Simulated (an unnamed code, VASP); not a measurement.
**MnO2 in two plane-wave programs**

Aim: how closely do two programs agree when they are given the same cell, functional and k mesh? The cell is taken from a series of runs on this material, whose earlier steps may have relaxed, scaled, displaced or heated it; both programs get it as it stands.

Method: plane waves, with VASP 6.6.1 beside it; PBE0, in the unnamed code.

### Step 1. Starting point

It takes space group P-3m1 (No. 164, trigonal). The conventional cell has a = 2.857 Å, b = 2.857 Å, c = 4.601 Å, α = 90.00°, β = 90.00°, γ = 120.00°. Nearest to Mn lie 6 O at 1.91 Å. Nearest to O lie 3 Mn at 1.91 Å. Farther neighbours and most contacts between anions are not listed.

### Step 2. The unnamed code: single point, PBE0

The unnamed code runs on its default PAW (the set named soft_2) files.

With cell and atoms fixed, the geometry can't cause a difference; cores, projectors, grids and the points listed under the comparison can.

File input.yaml:

```yaml
crystal:
  lattice:
    - [2.85657818, 0.0, 0.0]
    - [-2.85657818, 4.94773854, 0.0]
    - [0.0, 0.0, 4.60137406]
  atoms:
    - { symbol: Mn, position: [0.0, 0.0, 0.5], spin: 2.8 }
    - { symbol: Mn, position: [0.0, 0.5, 0.5], spin: 2.8 }
    - { symbol: O, position: [0.333333285, 0.333333285, 0.707346836] }
    - { symbol: O, position: [0.333333285, 0.833333285, 0.707346836] }
    - { symbol: O, position: [0.666666715, 0.166666715, 0.292653164] }
    - { symbol: O, position: [0.666666715, 0.666666715, 0.292653164] }
magnetization:
  spin_polarized: true
kpoints:
  mp_grid: { grid: [6, 6, 4] }
scf:
  lower_state_search: "off"
  occupations: { method: fermi_dirac, width: 0.02 }
hamiltonian:
  xc: pbe0
output:
  efg:
    contact_densities: true
    quadrupole_moments_barn: { Mn: 0.33, O: -0.02558 }
  forces: false
```

The run is started by

```console
> dft run input.yaml --threads 4 --pin off --max-ram 8192MiB --backend cpu --events-out ev --progress --plain --runs-dir out
```

Numbers of over 12 decimals in the logs are rounded to 6 here.

The program printed:

```text
Engine: dft, aarch64-unknown-linux-gnu
Pseudopotentials: kind: paw
Pseudopotential: Mn, paw, valence charge 15, recommended cutoff 420 eV (normal), Mn.paw
Pseudopotential: O, paw, valence charge 6, recommended cutoff 420 eV (normal), O.paw
Functional definition: PBE0
  parameter a = 0.25
  parameter kappa = 0.804
  parameter beta = 0.066725
  exchange = (1 - a)*pbe_x(kappa = kappa, mu = beta*pi^2/3) + a*exact_x
  correlation = pbe_c(beta = beta)
Crystal: 6 atoms, lattice volume = 65.034 Å³
Basis set: ecut = 420 eV, 1271 PW (Γ)
Bands: 36, of which v1, the nominal top of the filled ones, is band 27 counted from 1 (26 counted from 0)
Symmetry: 8 space group operations
Space group: P-3m1 (ITA 164), of the structure as read, at distance tolerance 4.0e-5 Å
Magnetic group: BNS 164.85 (UNI 1315), of the structure as read, at distance tolerance 4.0e-5 Å
k-points: 56 of 144
Non-local potential: Mn, projectors of the file, l = 0: 3, l = 1: 2, l = 2: 3, l = 3: 1
Non-local potential: O, projectors of the file, l = 0: 2, l = 1: 2, l = 2: 1
PAW form: soft (Blöchl's): semilocal exchange-correlation on the pseudo side does not see the compensation charge
PAW frozen core: Mn, regenerated for the run's functional, and the local potential with it (the file was generated under x = pbe(κ = 0.804, μ = 0.219515), c = pbe(β = 0.066725))
PAW frozen core: O, regenerated for the run's functional, and the local potential with it (the file was generated under x = pbe(κ = 0.804, μ = 0.219515), c = pbe(β = 0.066725))
PAW one-centre angular grid: Mn, 590 points (default); XC on 64 Gauss nodes
PAW one-centre angular grid: O, 110 points (default); XC on 64 Gauss nodes
Initial density: superposition of atomic densities (chi_scale 0.1, normalization cell, long waves kept (reshape's long-wave potential 0.12 eV rms))
Starting moments: Σ|m| = 5.6 μB on 2 of 6 sites
Initial wavefunctions: pseudopotential atomic-orbital guess
Functional: x = pbe(κ = 0.804, μ = 0.219515), c = pbe(β = 0.066725), warm-up for x = 0.75 pbe(κ = 0.804, μ = 0.219515) + 0.25 exact, c = pbe(β = 0.066725)
SCF iter   1: F=—  HF=-10073.164533 eV  |F-HF|=—  |Δ(HF+E_count)|=         —  Δρ=2.73e-1 (↑1.42e-1 ↓2.73e-1)  dr2=1.19e2  dr2_m=3.06e0  M=3.607 μB ∫|m|=3.607 μB  β_m=0.30  ethr=1.00e-1  ⟨swp⟩=5.7  Hψ=11377  notcnv=0
preconditioner: auto → Kerker (q_TF=auto, 2.645 Å⁻¹)  [metal: Δε(μ)=0.003 eV  Ē_g=10.113 eV  σ=0.020 eV  W_gap=0.03  n_scr=20 (ndim 8)  ℏωp=28.4 eV  f_vac=0.089  D(μ)=7.05/eV (n_scr^D=92)]
spin=Collinear: Kerker preconditioning applied to the charge; magnetization (m = ρ↑ − ρ↓) channel mixes plain (no charge-response kernel on spin).
SCF iter   2: F=—  HF=-10070.699725 eV  |F-HF|=—  |Δ(HF+E_count)|=    2.46e0  Δρ=1.37e-1 (↑1.05e-1 ↓1.37e-1)  dr2=2.53e1  dr2_m=1.10e0  M=6.000 μB ∫|m|=6.021 μB  β_m=1.00  ethr=1.00e-1  ⟨swp⟩=3.1  Hψ=9208  notcnv=0  defer=6
preconditioner: auto → none  [insulator: Δε(μ)=0.290 eV  Ē_g=11.828 eV  σ=0.020 eV  W_gap=1.00  n_scr=20 (ndim 8)  ℏωp=28.4 eV  f_vac=0.045  D(μ)=0.00/eV (n_scr^D=0)]
SCF iter   3: F=—  HF=-10067.193002 eV  |F-HF|=—  |Δ(HF+E_count)|=    3.51e0  Δρ=6.18e-2 (↑5.50e-2 ↓6.18e-2)  dr2=6.77e0  dr2_m=1.39e-2  M=6.000 μB ∫|m|=6.052 μB  β_m=1.00  ethr=4.68e-2  ⟨swp⟩=2.7  Hψ=8173  notcnv=0  defer=13
iter 4 solved again at ethr=2.28e-4 eV; its pass at ethr=1.25e-2 eV (dr2=1.23e-1 eV) is discarded
SCF iter   4: F=—  HF=-10066.901987 eV  |F-HF|=—  |Δ(HF+E_count)|=   2.91e-1  Δρ=1.43e-2 (↑1.43e-2 ↓1.27e-2)  dr2=1.24e-1  dr2_m=2.67e-2  M=6.000 μB ∫|m|=6.055 μB  β_m=1.00  ethr=2.28e-4  ⟨swp⟩=3.7  Hψ=19407  notcnv=0  defer=37
SCF iter   5: F=—  HF=-10067.145581 eV  |F-HF|=—  |Δ(HF+E_count)|=   2.44e-1  Δρ=1.20e-2 (↑1.12e-2 ↓1.20e-2)  dr2=2.81e-1  dr2_m=7.17e-4  M=6.000 μB ∫|m|=6.065 μB  β_m=1.00  ethr=2.28e-4  ⟨swp⟩=4.1  Hψ=11424  notcnv=0  defer=6
SCF iter   6: F=—  HF=-10067.244003 eV  |F-HF|=—  |Δ(HF+E_count)|=   9.84e-2  Δρ=2.81e-3 (↑1.81e-3 ↓2.81e-3)  dr2=1.13e-2  dr2_m=6.43e-4  M=6.000 μB ∫|m|=6.067 μB  β_m=0.30  ethr=2.28e-4  ⟨swp⟩=3.0  Hψ=9653  notcnv=0  defer=2
Mixer restart at iter 6: flushing history
spin-set hold released at iteration 6 (site moments contracting): the magnetisation degrees of freedom join the quasi-Newton model from the next iteration; the mixer history was flushed
SCF iter   7: F=—  HF=-10067.301929 eV  |F-HF|=—  |Δ(HF+E_count)|=   5.79e-2  Δρ=2.64e-3 (↑2.64e-3 ↓1.56e-3)  dr2=6.95e-3  dr2_m=7.67e-4  M=6.000 μB ∫|m|=6.066 μB  β_m=0.52  ethr=2.08e-5  ⟨swp⟩=3.7  Hψ=9871  notcnv=0  defer=9
SCF iter   8: F=—  HF=-10067.363131 eV  |F-HF|=—  |Δ(HF+E_count)|=   6.12e-2  Δρ=7.62e-3 (↑6.38e-3 ↓7.62e-3)  dr2=1.25e-1  dr2_m=3.32e-4  M=6.000 μB ∫|m|=6.072 μB  β_m=0.31  ethr=1.29e-5  ⟨swp⟩=4.0  Hψ=13024  notcnv=0  defer=3  recentre
[...]
SCF 1 stopped early in 10 iterations: F = -10067.358904 eV  dr2 = 3.31e-5
  greatest PAW one-centre occupation: 1.000 electrons in one spin orbital (limit 2), on the Mn atom at site 1 (counted from 0), in its partial waves of l = 0
Initial density: handed on by an earlier stage of this run
Starting moments: Σ|m| = 5.6 μB on 2 of 6 sites; this step starts from the density that it was given
Initial wavefunctions: those handed on with the density
[...]
SCF 2 stopped early in 7 iterations: F = -10065.006012 eV  dr2 = 6.47e-5
  greatest PAW one-centre occupation: 1.000 electrons in one spin orbital (limit 2), on the Mn atom at site 1 (counted from 0), in its partial waves of l = 1
hybrid outer 1: dexx = +1.749e-1 eV, tail = 7.96e-4 eV
Frozen-core exchange: fock
SCF iter   1: F=—  HF=-10065.005488 eV  |F-HF|=—  |Δ(HF+E_count)|=         —  Δρ=1.59e-4 (↑1.59e-4 ↓1.21e-4)  dr2=2.79e-5  dr2_m=1.81e-6  M=6.000 μB ∫|m|=6.504 μB  β_m=0.30  ethr=7.37e-6  ⟨swp⟩=2.3  Hψ=8106  notcnv=0
preconditioner: auto → none  [insulator: Δε(μ)=4.264 eV  Ē_g=14.287 eV  σ=0.020 eV  W_gap=1.00  n_scr=20 (ndim 8)  ℏωp=28.4 eV  f_vac=0.176  D(μ)=0.00/eV (n_scr^D=0)]
SCF iter   2: F=—  HF=-10065.005536 eV  |F-HF|=—  |Δ(HF+E_count)|=   4.73e-5  Δρ=1.51e-4 (↑1.51e-4 ↓8.82e-5)  dr2=1.44e-5  dr2_m=4.47e-6  M=6.000 μB ∫|m|=6.506 μB  β_m=0.37  ethr=4.54e-8  ⟨swp⟩=4.0  Hψ=11938  notcnv=0  defer=2
iter 3 solved again at ethr=1.96e-9 eV; its pass at ethr=2.35e-8 eV (dr2=1.06e-6 eV) is discarded
SCF iter   3: F=—  HF=-10065.005537 eV  |F-HF|=—  |Δ(HF+E_count)|=   1.44e-6  Δρ=9.37e-5 (↑9.37e-5 ↓9.19e-5)  dr2=1.27e-6  dr2_m=4.70e-6  M=6.000 μB ∫|m|=6.507 μB  β_m=0.51  ethr=1.96e-9  ⟨swp⟩=3.4  Hψ=16199  notcnv=0  defer=34
SCF iter   4: F=—  HF=-10065.005539 eV  |F-HF|=—  |Δ(HF+E_count)|=   2.01e-6  Δρ=7.08e-5 (↑6.40e-5 ↓7.08e-5)  dr2=2.02e-7  dr2_m=2.64e-6  M=6.000 μB ∫|m|=6.509 μB  β_m=0.75  ethr=1.87e-9  ⟨swp⟩=3.8  Hψ=9989  notcnv=0  defer=5
SCF iter   5: F=—  HF=-10065.005542 eV  |F-HF|=—  |Δ(HF+E_count)|=   2.80e-6  Δρ=7.86e-5 (↑7.86e-5 ↓3.06e-5)  dr2=6.76e-6  dr2_m=4.18e-7  M=6.000 μB ∫|m|=6.510 μB  β_m=0.77  ethr=2.33e-10  ⟨swp⟩=4.3  Hψ=13305  notcnv=0  defer=6
SCF iter   6: F=—  HF=-10065.005541 eV  |F-HF|=—  |Δ(HF+E_count)|=   1.27e-6  Δρ=2.30e-5 (↑1.32e-5 ↓2.30e-5)  dr2=7.69e-7  dr2_m=4.22e-8  M=6.000 μB ∫|m|=6.510 μB  β_m=0.66  ethr=2.33e-10  ⟨swp⟩=4.1  Hψ=13041  notcnv=0  defer=4
SCF iter   7: F=-10065.005540 eV  HF=-10065.005540 eV  |F-HF|=2.65e-8  |Δ(HF+E_count)|=   9.89e-8  Δρ=6.88e-6 (↑6.88e-6 ↓4.74e-6)  dr2=4.28e-8  dr2_m=6.51e-9  M=6.000 μB ∫|m|=6.511 μB  ethr=2.33e-10  ⟨swp⟩=3.5  Hψ=9153  notcnv=0  defer=7
SCF 3 converged in 7 iterations: F = -10065.005540 eV  dr2 = 4.28e-8
hybrid outer 2: dexx = +4.636e-5 eV, tail = 9.56e-7 eV, Δε = 1.89e-2 eV (about 8.88e-4 eV left of the loop's levels)
this state was not tested for a lower state beside it, because the functional holds exact exchange (a hybrid, or Hartree-Fock), whose exchange loop this test does not read (fock_operator); the stability check (scf.self_checks: high) cannot read this state: a pseudopotential is PAW: the check reads norm-conserving sets alone
hybrid SCF converged: 2 outer / 14 inner (+10 warm-up), last move |dexx| = 4.64e-5 eV, tail = 9.56e-7 eV
Magnetization: 6.0000 μB (30.0000 up, 24.0000 down)
Absolute magnetization: 6.5151 μB (∫|ρ↑−ρ↓|, with the PAW one-centre terms)
Spin contamination: 0.1316 ħ² per cell (⟨S²⟩ above its minimum at these occupations)
Per-site moments (μB) at R_I (Å): [(2.692844, 0.785949), (2.692844, 0.785949), (-0.032752, 0.785949), (-0.032752, 0.785949), (-0.032752, 0.785949), (-0.032752, 0.785949)]
Free energy (F): -10065.005542 eV
Frozen-core exchange: fock
Harris-Foulkes:  -10065.005542 eV  (|F-HF|=2.65e-8)
Internal energy: -10065.005542 eV  (E = F + TS)
E sigma→0 (E₀):  -10065.005542 eV
Fermi energy:    7.911069 eV
--- Per-component energies (eV) ---
  E_band       = -898.693700
  E_kinetic    = 1299.696206
  E_local      = -7070.620250  (includes V_loc(G=0)·N_el)
  E_nonlocal   = 658.217951
  E_hartree    = 2876.765574
  E_xc         = -402.893111
  E_vxc        = -514.493098  (∫ρ·V_xc dr)
  E_exx        = -228.568468  (= α·E_x^exact, valence–valence)
  E_paw        = -3108.248989  (= ΣΔE_a)
  E_vpaw       = -567.915043  (= ΣTr[D̂ρ^β])
  E_aug_tail   = 0.009514  (compensation charges beyond the density's cutoff)
  E_ewald      = -4088.866002
  E_core_change = -0.497966  (= ΣΔE_core)
  E_smearing   = -0.000000  (= −TS)
  E_closure    = 0.000000  (closes the sum)
  Σ components = -10065.005542   (vs F -10065.005542, Δ=0.00e0)
--- PAW observables at the nuclei: V_zz in 10²¹ V/m², potentials from the cell's mean, atoms counted from 1 ---
  atom   1  Mn V_zz =    +1.547962   η = 0.0048   by run symmetry: allowed   C_q = +12.3518 MHz
            electrostatic potential = -3024.628399 V   contact ρ = 87720.549647 e/Å³   contact ρ_s (e/Å³): all electrons -1.329068, valence +5.623329
  atom   2  Mn V_zz =    +1.547962   η = 0.0048   by run symmetry: allowed   C_q = +12.3518 MHz
            electrostatic potential = -3024.628399 V   contact ρ = 87720.549647 e/Å³   contact ρ_s (e/Å³): all electrons -1.329068, valence +5.623329
  atom   3  O  V_zz =    -3.601837   η = 0.0005   by run symmetry: allowed   C_q = +2.2278 MHz
            electrostatic potential = -622.321461 V   contact ρ = 2155.260736 e/Å³   contact ρ_s (e/Å³): all electrons +0.274623, valence +0.208004
  atom   4  O  V_zz =    -3.601837   η = 0.0005   by run symmetry: allowed   C_q = +2.2278 MHz
            electrostatic potential = -622.321461 V   contact ρ = 2155.260736 e/Å³   contact ρ_s (e/Å³): all electrons +0.274623, valence +0.208004
  atom   5  O  V_zz =    -3.601837   η = 0.0005   by run symmetry: allowed   C_q = +2.2278 MHz
            electrostatic potential = -622.321461 V   contact ρ = 2155.260736 e/Å³   contact ρ_s (e/Å³): all electrons +0.274623, valence +0.208004
  atom   6  O  V_zz =    -3.601837   η = 0.0005   by run symmetry: allowed   C_q = +2.2278 MHz
            electrostatic potential = -622.321461 V   contact ρ = 2155.260736 e/Å³   contact ρ_s (e/Å³): all electrons +0.274623, valence +0.208004
--- Band table (eV; the first three rows and the last of 112) ---
  k-point 0 ↑: bands = [... 23 lower, 3.5396, 3.9996, 4.3434, 4.7519, 5.3024, 5.3024, 5.4646, 10.6320, ... 1 higher]
  k-point 1 ↑: bands = [... 23 lower, 3.5958, 4.0320, 4.4451, 4.5148, 5.2770, 5.2772, 5.3483, 10.6608, ... 1 higher]
  k-point 2 ↑: bands = [... 23 lower, 3.6509, 4.0496, 4.0632, 4.6961, 5.2522, 5.2525, 5.2927, 10.6814, ... 1 higher]
  k-point 55 ↓: bands = [... 23 lower, 4.5406, 11.0308, 11.0308, 11.3631, 11.3631, 11.5342, 11.5342, 12.7676, ... 1 higher]
  guard bands above this table: 4 of the run's 36 bands. The solve was not asked for them (output.publish_guard_bands: true or output.eigenvalues: true publishes all)
```

The job ended after 61 s (4 threads of Arm Neoverse V2, shared host; peak memory 2.7 GiB).

In the SCF lines HF is the Harris–Foulkes energy and dr2 the Hartree energy of the density residual, in eV; the loop may stop once dr2 is under the threshold and the program's other checks hold. Hψ counts applications of the Hamiltonian.

(Continued in part 2 of 2.)

[Lines on the potential files, build, host, timing and source positions are cut from VASP's logs without a mark.]

[Logs are printed without paths, hosts, clocks, repeated set-up lines and the standing remarks that a program may print on its own settings, such as how far it seeks lower states.]

[Hosts, paths, dates, database ids (printed as entryN), source tags and the programs' standing remarks are cut or masked in the printed files.]

[VASP runs that did not converge can be left out without a line of their own.]
